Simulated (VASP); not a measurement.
## GaSn3: equation of state with PBE

GaSn3:

```
Sn Ga
1.0
    -2.27240    2.27240    4.91073
     2.27240   -2.27240    4.91073
     2.27240    2.27240   -4.91073
Sn Ga
3 1
Direct
  0.50000 0.50000 0.00000
  0.25000 0.75000 0.50000
  0.75000 0.25000 0.50000
  0.00000 0.00000 0.00000
```

The cell comes from a database or a generator and needn't be the stable form of this composition.

```json
{
  "Program": "VASP 6.6.1",
  "Task": "equation of state",
  "Functional": "PBE",
  "Potentials or basis": "VASP PAW PBE potentials, release 64 (Sn_d, Ga_d)",
  "Cutoff": "520 eV",
  "k mesh": "8 × 8 × 8",
  "Occupations": "fermi-dirac, width 0.05 eV",
  "Spin": "no spin polarisation",
  "Further INCAR settings": "ALGO = Normal; EDIFF = 1e-07; NBANDS = 36"
}
```

| Property | Result |
| --- | --- |
| Equilibrium volume | 26.17 Å³/atom |
| Bulk modulus at fixed shape and positions | 43 GPa |
| Pressure derivative of the bulk modulus | 5.4 |

Energy against volume, from the lowest point:
```tsv
volume (Å³/atom)	energy (meV/atom)
23.837	34.26
24.344	20.00
24.851	9.91
25.358	3.49
25.865	0.32
26.372	0.00
26.880	2.24
```

All runs of the series together: 47 min on 1 thread of AMD EPYC 7R43 64-Core Processor (Zen 3), with other jobs on the host.

Caveat: the cell was scaled at fixed shape and fractional positions, which overstates the stiffness of a crystal with free parameters, most of all of layers and chains.
